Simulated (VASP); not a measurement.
# LuAl3 (Pm-3m) in VASP: single point with r2SCAN

Aim: the single point of LuAl3 with r2SCAN.

All numbers are computed with VASP 6.6.1; they aren't measurements. Logs are shortened: lines on timing, memory, paths and dates and some standing lists are left out, and cuts for length are marked.

**1. The cell of the first run**

Symmetry: Pm-3m, No. 221, cubic system. The conventional cell has a = 4.159 Å, b = 4.159 Å, c = 4.159 Å, α = 90.00°, β = 90.00°, γ = 90.00°. Within 3.9 Å of Lu (site symmetry m-3m) lie 12 Al at 2.94 Å. Al (site symmetry 4/mmm) has 4 Lu at 2.94 Å and 8 Al at 2.94 Å within 3.9 Å.

**2. Single point, r2SCAN**

File POSCAR:

```
LuAl3
1.0
    4.1591889696      0.0000000000      0.0000000000
    0.0000000000      4.1591889696      0.0000000000
    0.0000000000      0.0000000000      4.1591889696
Lu Al
1 3
Direct
    0.0000000000      0.0000000000      0.0000000000
    0.0000000000      0.5000000000      0.5000000000
    0.5000000000      0.5000000000      0.0000000000
    0.5000000000      0.0000000000      0.5000000000
```

File INCAR.step1:

```
SYSTEM = LuAl3
  PREC = Accurate
  ENCUT = 520
  ISMEAR = -1
  SIGMA = 0.05
  LREAL = .FALSE.
  LASPH = .TRUE.
  NELM = 80
  NBANDS = 25
  GGA = PE
  ALGO = Normal
  EDIFF = 1E-4
  LWAVE = .TRUE.
  LCHARG = .FALSE.
```

File INCAR.step2:

```
SYSTEM = LuAl3
  PREC = Accurate
  ENCUT = 520
  EDIFF = 1E-6
  ISMEAR = -1
  SIGMA = 0.05
  LREAL = .FALSE.
  LASPH = .TRUE.
  NELM = 80
  ALGO = Normal
  ISIF = 2
  LWAVE = .FALSE.
  LCHARG = .FALSE.
  METAGGA = R2SCAN
  LMIXTAU = .TRUE.
  NBANDS = 25
  ISTART = 1
```

File KPOINTS:

```
regular mesh
0
G
  11 11 11
  0 0 0
```

Potentials or basis: VASP PAW PBE potentials, release 64 (Lu, Al).

Started as:

```sh
cat potpaw_PBE.64/Lu/POTCAR potpaw_PBE.64/Al/POTCAR > POTCAR
cp INCAR.step1 INCAR
mpirun -np 1 vasp_std > vasp.out
cp INCAR.step2 INCAR
mpirun -np 1 vasp_std > vasp.out
```

OUTCAR:

```text
SYSTEM = LuAl3
   PREC = Accurate
   ENCUT = 520
   EDIFF = 1E-6
   ISMEAR = -1
   LREAL = .FALSE.
   LASPH = .TRUE.
   NELM = 80
   ISIF = 2
   METAGGA = R2SCAN
   ISTART = 1

 ion  position               nearest neighbor table
   1  0.000  0.000  0.000-   2 2.94   3 2.94   4 2.94   2 2.94   4 2.94   2 2.94   3 2.94   2 2.94
                             3 2.94   4 2.94   4 2.94   3 2.94
   2  0.000  0.500  0.500-   1 2.94   3 2.94   4 2.94   1 2.94   3 2.94   1 2.94   4 2.94   1 2.94
                             3 2.94   4 2.94   3 2.94   4 2.94
   3  0.500  0.500  0.000-   1 2.94   2 2.94   4 2.94   2 2.94   4 2.94   1 2.94   4 2.94   4 2.94
                             1 2.94   2 2.94   2 2.94   1 2.94
   4  0.500  0.000  0.500-   1 2.94   2 2.94   3 2.94   1 2.94   3 2.94   2 2.94   3 2.94   3 2.94
                             1 2.94   2 2.94   1 2.94   2 2.94

  LATTYP: Found a simple cubic cell.
 ALAT       =     4.1591889696

  Lattice vectors:

 A1 = (   4.1591889696,   0.0000000000,   0.0000000000)
 A2 = (   0.0000000000,   4.1591889696,   0.0000000000)
 A3 = (   0.0000000000,   0.0000000000,   4.1591889696)

Analysis of symmetry for initial positions (statically):
=====================================================================
 Subroutine PRICEL returns:
 Original cell was already a primitive cell.

 Routine SETGRP: Setting up the symmetry group for a
 simple cubic supercell.

 Subroutine GETGRP returns: Found 48 space group operations
 (whereof 48 operations were pure point group operations)
 out of a pool of 48 trial point group operations.

The static configuration has the point symmetry O_h .

Analysis of symmetry for dynamics (positions and initial velocities):
=====================================================================
 Subroutine PRICEL returns:
 Original cell was already a primitive cell.

 Routine SETGRP: Setting up the symmetry group for a
 simple cubic supercell.

 Subroutine GETGRP returns: Found 48 space group operations
 (whereof 48 operations were pure point group operations)
 out of a pool of 48 trial point group operations.

The dynamic configuration has the point symmetry O_h .

 Subroutine INISYM returns: Found 48 space group operations
 (whereof 48 operations are pure point group operations),
 and found     1 'primitive' translations

----------------------------------------------------------------------------------------

                                     Primitive cell

  volume of cell :      71.9492

  direct lattice vectors                    reciprocal lattice vectors
     4.159188970  0.000000000  0.000000000     0.240431490  0.000000000  0.000000000
     0.000000000  4.159188970  0.000000000     0.000000000  0.240431490  0.000000000
     0.000000000  0.000000000  4.159188970     0.000000000  0.000000000  0.240431490

  length of vectors
     4.159188970  4.159188970  4.159188970     0.240431490  0.240431490  0.240431490

  position of ions in fractional coordinates (direct lattice)
     0.000000000  0.000000000  0.000000000
     0.000000000  0.500000000  0.500000000
     0.500000000  0.500000000  0.000000000
     0.500000000  0.000000000  0.500000000

  ion indices of the primitive-cell ions
   primitive index   ion index
                 1           1
                 2           2
                 3           3
                 4           4

----------------------------------------------------------------------------------------

 KPOINTS: regular mesh

Automatic generation of k-mesh.
 Grid dimensions read from file:
 generate k-points for:   11   11   11

 Generating k-lattice:

  Cartesian coordinates                     Fractional coordinates (reciprocal lattice)
     0.021857408  0.000000000  0.000000000     0.090909091  0.000000000  0.000000000
     0.000000000  0.021857408  0.000000000     0.000000000  0.090909091  0.000000000
     0.000000000  0.000000000  0.021857408     0.000000000  0.000000000  0.090909091

  Length of vectors
     0.021857408  0.021857408  0.021857408

  Shift w.r.t. Gamma in fractional coordinates (k-lattice)
     0.000000000  0.000000000  0.000000000

 Subroutine IBZKPT returns following result:
 ===========================================

 Found     56 irreducible k-points:

 Following reciprocal coordinates:
            Coordinates               Weight
  0.000000  0.000000  0.000000      1.000000
  0.090909  0.000000  0.000000      6.000000
  0.181818  0.000000  0.000000      6.000000
  0.272727  0.000000  0.000000      6.000000
  0.363636  0.000000  0.000000      6.000000
  0.454545  0.000000  0.000000      6.000000
[... 16 lines left out ...]
  0.181818  0.090909  0.090909     24.000000
  0.272727  0.090909  0.090909     24.000000
 [... further k-points ...]
   k-points           NKPTS =     56   k-points in BZ     NKDIM =     56   number of bands    NBANDS=     25
   number of dos      NEDOS =    301   number of ions     NIONS =      4
   total plane-waves  NPLWV =  32768
   dimension x,y,z NGX =    32 NGY =   32 NGZ =   32
   dimension x,y,z NGXF=    64 NGYF=   64 NGZF=   64
   ions per type =               1   3
   NGX,Y,Z   is equivalent  to a cutoff of  12.79, 12.79, 12.79 a.u.
   NGXF,Y,Z  is equivalent  to a cutoff of  25.58, 25.58, 25.58 a.u.
 SYSTEM =  LuAl3
   PREC   = accura    normal or accurate (medium, high low for compatibility)
   ISTART =      1    job   : 0-new  1-cont  2-samecut
   ICHARG =      0    charge: 1-file 2-atom 10-const
   ISPIN  =      1    spin polarized calculation?
   LNONCOLLINEAR =      F non collinear calculations
   LSORBIT =      F    spin-orbit coupling
   LASPH  =      T    aspherical Exc in radial PAW
   ENCUT  =  520.0 eV  38.22 Ry    6.18 a.u.   7.73  7.73  7.73*2*pi/ulx,y,z
   NELM   =     80;   NELMIN=  2; NELMDL=  0     # of ELM steps
   EDIFF  = 0.1E-05   stopping-criterion for ELM
   LREAL  =      F    real-space projection
   EDIFFG = 0.1E-04   stopping-criterion for IOM
   NSW    =      0    number of steps for IOM
   IBRION =     -1    ionic relax: 0-MD 1-quasi-New 2-CG
   NFREE  =      0    steps in history (QN), initial steepest desc. (CG)
   ISIF   =      2    stress and relaxation
   ISYM   =      2    0-nonsym 1-usesym 2-fastsym
   POTIM  = 0.5000    time-step for ionic-motion
   TEBEG  =    0.0;   TEEND  =   0.0 temperature during run
   PSTRESS=    0.0 pullay stress
   NELECT =      34.0000    total number of electrons
   NUPDOWN=      -1.0000    fix difference up-down
   EMIN   =  10.00;   EMAX   =-10.00  energy-range for DOS
   EFERMI =   0.00;   METHOD = LEGACY
   ISMEAR =    -1;   SIGMA  =   0.05  broadening in eV -4-tet -1-fermi 0-gaus
   EFERMI_NEDOS =   21; number of points for ismear=-14 and -15
   IALGO  =     38    algorithm
   IMIX   =      4    mixing-type and parameters
     AMIX     =   0.40;   BMIX     =  1.00
     AMIX_MAG =   1.60;   BMIX_MAG =  1.00
  volume/ion in A,a.u.               =      17.99       121.38
  Fermi-wavevector in a.u.,A,eV,Ry     =   1.275144  2.409672 22.122959  1.625992
  Thomas-Fermi vector in A             =   2.407872
   LORBIT       =      0    0 simple, 1 ext, 2 COOP (PROOUT), +10 PAW based schemes
   METAGGA = R2SCAN    functional components
   LHFCALC =     F    Hartree Fock is set to
   AEXX    =    0.0000 exact exchange contribution
   IVDW    =     0    specifies the selected vdW correction
   LEPSILON=     F    determine dielectric tensor
   LRPA    =     F    only Hartree local field effects (RPA)
 non-spin polarized calculation
  energy-cutoff  :      520.00
  volume of cell :       71.95
 maximum number of plane-waves:      1956
 NGX is ok and might be reduce to    32
   NGX = 15   NGY = 15   NGZ = 15

 number of electron      33.9999993 magnetization

 Free energy of the ion-electron system (eV)
  ---------------------------------------------------
  ext. energy  EPLUGINS =         0.00000000
  ---------------------------------------------------
  free energy    TOTEN  =       -60.06591207 eV

  energy without entropy =      -60.05742354  energy(sigma->0) =      -60.06166781

 E-fermi :   6.4381     XC(G=0): -11.5523

 val. band max:        6.4321143155   @ k =   0.2727   0.1818   0.0909
 cond. band min:       6.4780303909   @ k =   0.2727   0.2727   0.0000
 fundamental gap:      0.0459160754
 Fermi energy:         6.4381372211

 k-point     1 :       0.0000    0.0000    0.0000
  band No.  band energies     occupation
      1     -50.9213      2.00000
      2     -21.0093      2.00000
      3     -21.0093      2.00000
      4     -21.0093      2.00000
      5      -4.1024      2.00000
      6       1.5880      2.00000
[... 17 lines left out ...]
     24      11.5961      0.00000
     25      13.0972      0.00000

 k-point     2 :       0.0909    0.0000    0.0000
  band No.  band energies     occupation
      1     -50.9212      2.00000
      2     -21.0143      2.00000
      3     -21.0089      2.00000
      4     -21.0089      2.00000
      5      -4.0166      2.00000
      6       1.5821      2.00000
[... 17 lines left out ...]
     24      11.9110      0.00000
     25      13.1982      0.00000

 k-point     3 :       0.1818    0.0000    0.0000
  band No.  band energies     occupation
      1     -50.9210      2.00000
      2     -21.0275      2.00000
      3     -21.0078      2.00000
      4     -21.0078      2.00000
      5      -3.7620      2.00000
      6       1.5295      2.00000
[... 17 lines left out ...]
     24      12.6602      0.00000
     25      13.4310      0.00000

 k-point     4 :       0.2727    0.0000    0.0000
  band No.  band energies     occupation
      1     -50.9208      2.00000
      2     -21.0448      2.00000
      3     -21.0064      2.00000
      4     -21.0064      2.00000
      5      -3.3462      2.00000
      6       0.7617      2.00000
[... 17 lines left out ...]
     24      12.7740      0.00000
     25      12.7740      0.00000

 k-point     5 :       0.3636    0.0000    0.0000
  band No.  band energies     occupation
      1     -50.9205      2.00000
      2     -21.0606      2.00000
      3     -21.0051      2.00000
      4     -21.0051      2.00000
      5      -2.7824      2.00000
      6      -0.2504      2.00000
[... 17 lines left out ...]
     24      12.2629      0.00000
     25      12.2629      0.00000

 k-point     6 :       0.4545    0.0000    0.0000
  band No.  band energies     occupation
      1     -50.9204      2.00000
      2     -21.0700      2.00000
      3     -21.0043      2.00000
      4     -21.0043      2.00000
      5      -2.1066      2.00000
      6      -1.1596      2.00000
[... 17 lines left out ...]
     24      11.9675      0.00000
     25      12.1142      0.00000
[... 393 lines left out ...]
 k-point    21 :       0.4545    0.4545    0.0000
  band No.  band energies     occupation
      1     -50.9196      2.00000
      2     -21.0615      2.00000
      3     -21.0613      2.00000
      4     -20.9995      2.00000
      5      -0.7968      2.00000
      6       0.5777      2.00000
[... 17 lines left out ...]
     24      12.6064      0.00000
     25      13.8728      0.00000

 k-point    22 :       0.0909    0.0909    0.0909
  band No.  band energies     occupation
      1     -50.9211      2.00000
      2     -21.0140      2.00000
      3     -21.0131      2.00000
      4     -21.0131      2.00000
      5      -3.8467      2.00000
      6       1.5827      2.00000
[... 17 lines left out ...]
     24      11.7889      0.00000
     25      13.0360      0.00000

 k-point    23 :       0.1818    0.0909    0.0909
  band No.  band energies     occupation
      1     -50.9209      2.00000
      2     -21.0266      2.00000
      3     -21.0125      2.00000
      4     -21.0120      2.00000
      5      -3.5954      2.00000
      6       1.5440      2.00000
[... 17 lines left out ...]
     24      12.1899      0.00000
     25      12.4505      0.00000

 k-point    24 :       0.2727    0.0909    0.0909
  band No.  band energies     occupation
      1     -50.9206      2.00000
      2     -21.0437      2.00000
      3     -21.0111      2.00000
      4     -21.0105      2.00000
      5      -3.1854      2.00000
      6       0.8852      2.00000
[... 17 lines left out ...]
     24      12.7588      0.00000
     25      12.8372      0.00000

 [... further k-points ...]
[... 5 lines left out ...]
  --------------------------------------------------------------------------------------
  -------------------------------------------------------------------------------------
  Total        0.0928726      0.0928726      0.0928726      0.0000000      0.0000000      0.0000000
  in kB        2.0681034      2.0681034      2.0681034      0.0000000      0.0000000      0.0000000
  external PRESSURE =       2.0681034 kB  Pullay stress =       0.0000000 kB

 VOLUME and BASIS-vectors are now :
 -----------------------------------------------------------------------------
  energy-cutoff  :      520.00
  volume of cell :       71.95
      direct lattice vectors                 reciprocal lattice vectors
     4.159188970  0.000000000  0.000000000     0.240431490  0.000000000  0.000000000
     0.000000000  4.159188970  0.000000000     0.000000000  0.240431490  0.000000000
     0.000000000  0.000000000  4.159188970     0.000000000  0.000000000  0.240431490

 POSITION                                       TOTAL-FORCE (eV/Angst)
 -----------------------------------------------------------------------------------
      0.00000      0.00000      0.00000         0.000000      0.000000      0.000000
      0.00000      2.07959      2.07959         0.000000      0.000000      0.000000
      2.07959      2.07959      0.00000         0.000000      0.000000      0.000000
      2.07959      0.00000      2.07959         0.000000      0.000000      0.000000
 -----------------------------------------------------------------------------------
    total drift:                               -0.000000      0.000000      0.000000

  FREE ENERGIE OF THE ION-ELECTRON SYSTEM (eV)
  ---------------------------------------------------
  free  energy   TOTEN  =       -60.0659120702 eV

  energy  without entropy=      -60.0574235405  energy(sigma->0) =      -60.06166781
```

It took 1.8 min on 1 thread of Intel Xeon 6975P-C (Granite Rapids), shared host; peak memory 0.26 GiB.

Results:

```yaml
Free_energy: -60.0659 eV
Pressure: 0.2 GPa
Band_gap_on_the_k_mesh: zero (bands 17 and 18 overlap by 3.70 eV)
```

Caveat: the PAW data sets were made with another functional, which shifts forces and pressure a little; spin-orbit coupling is left out, which moves the levels of the heavy elements.
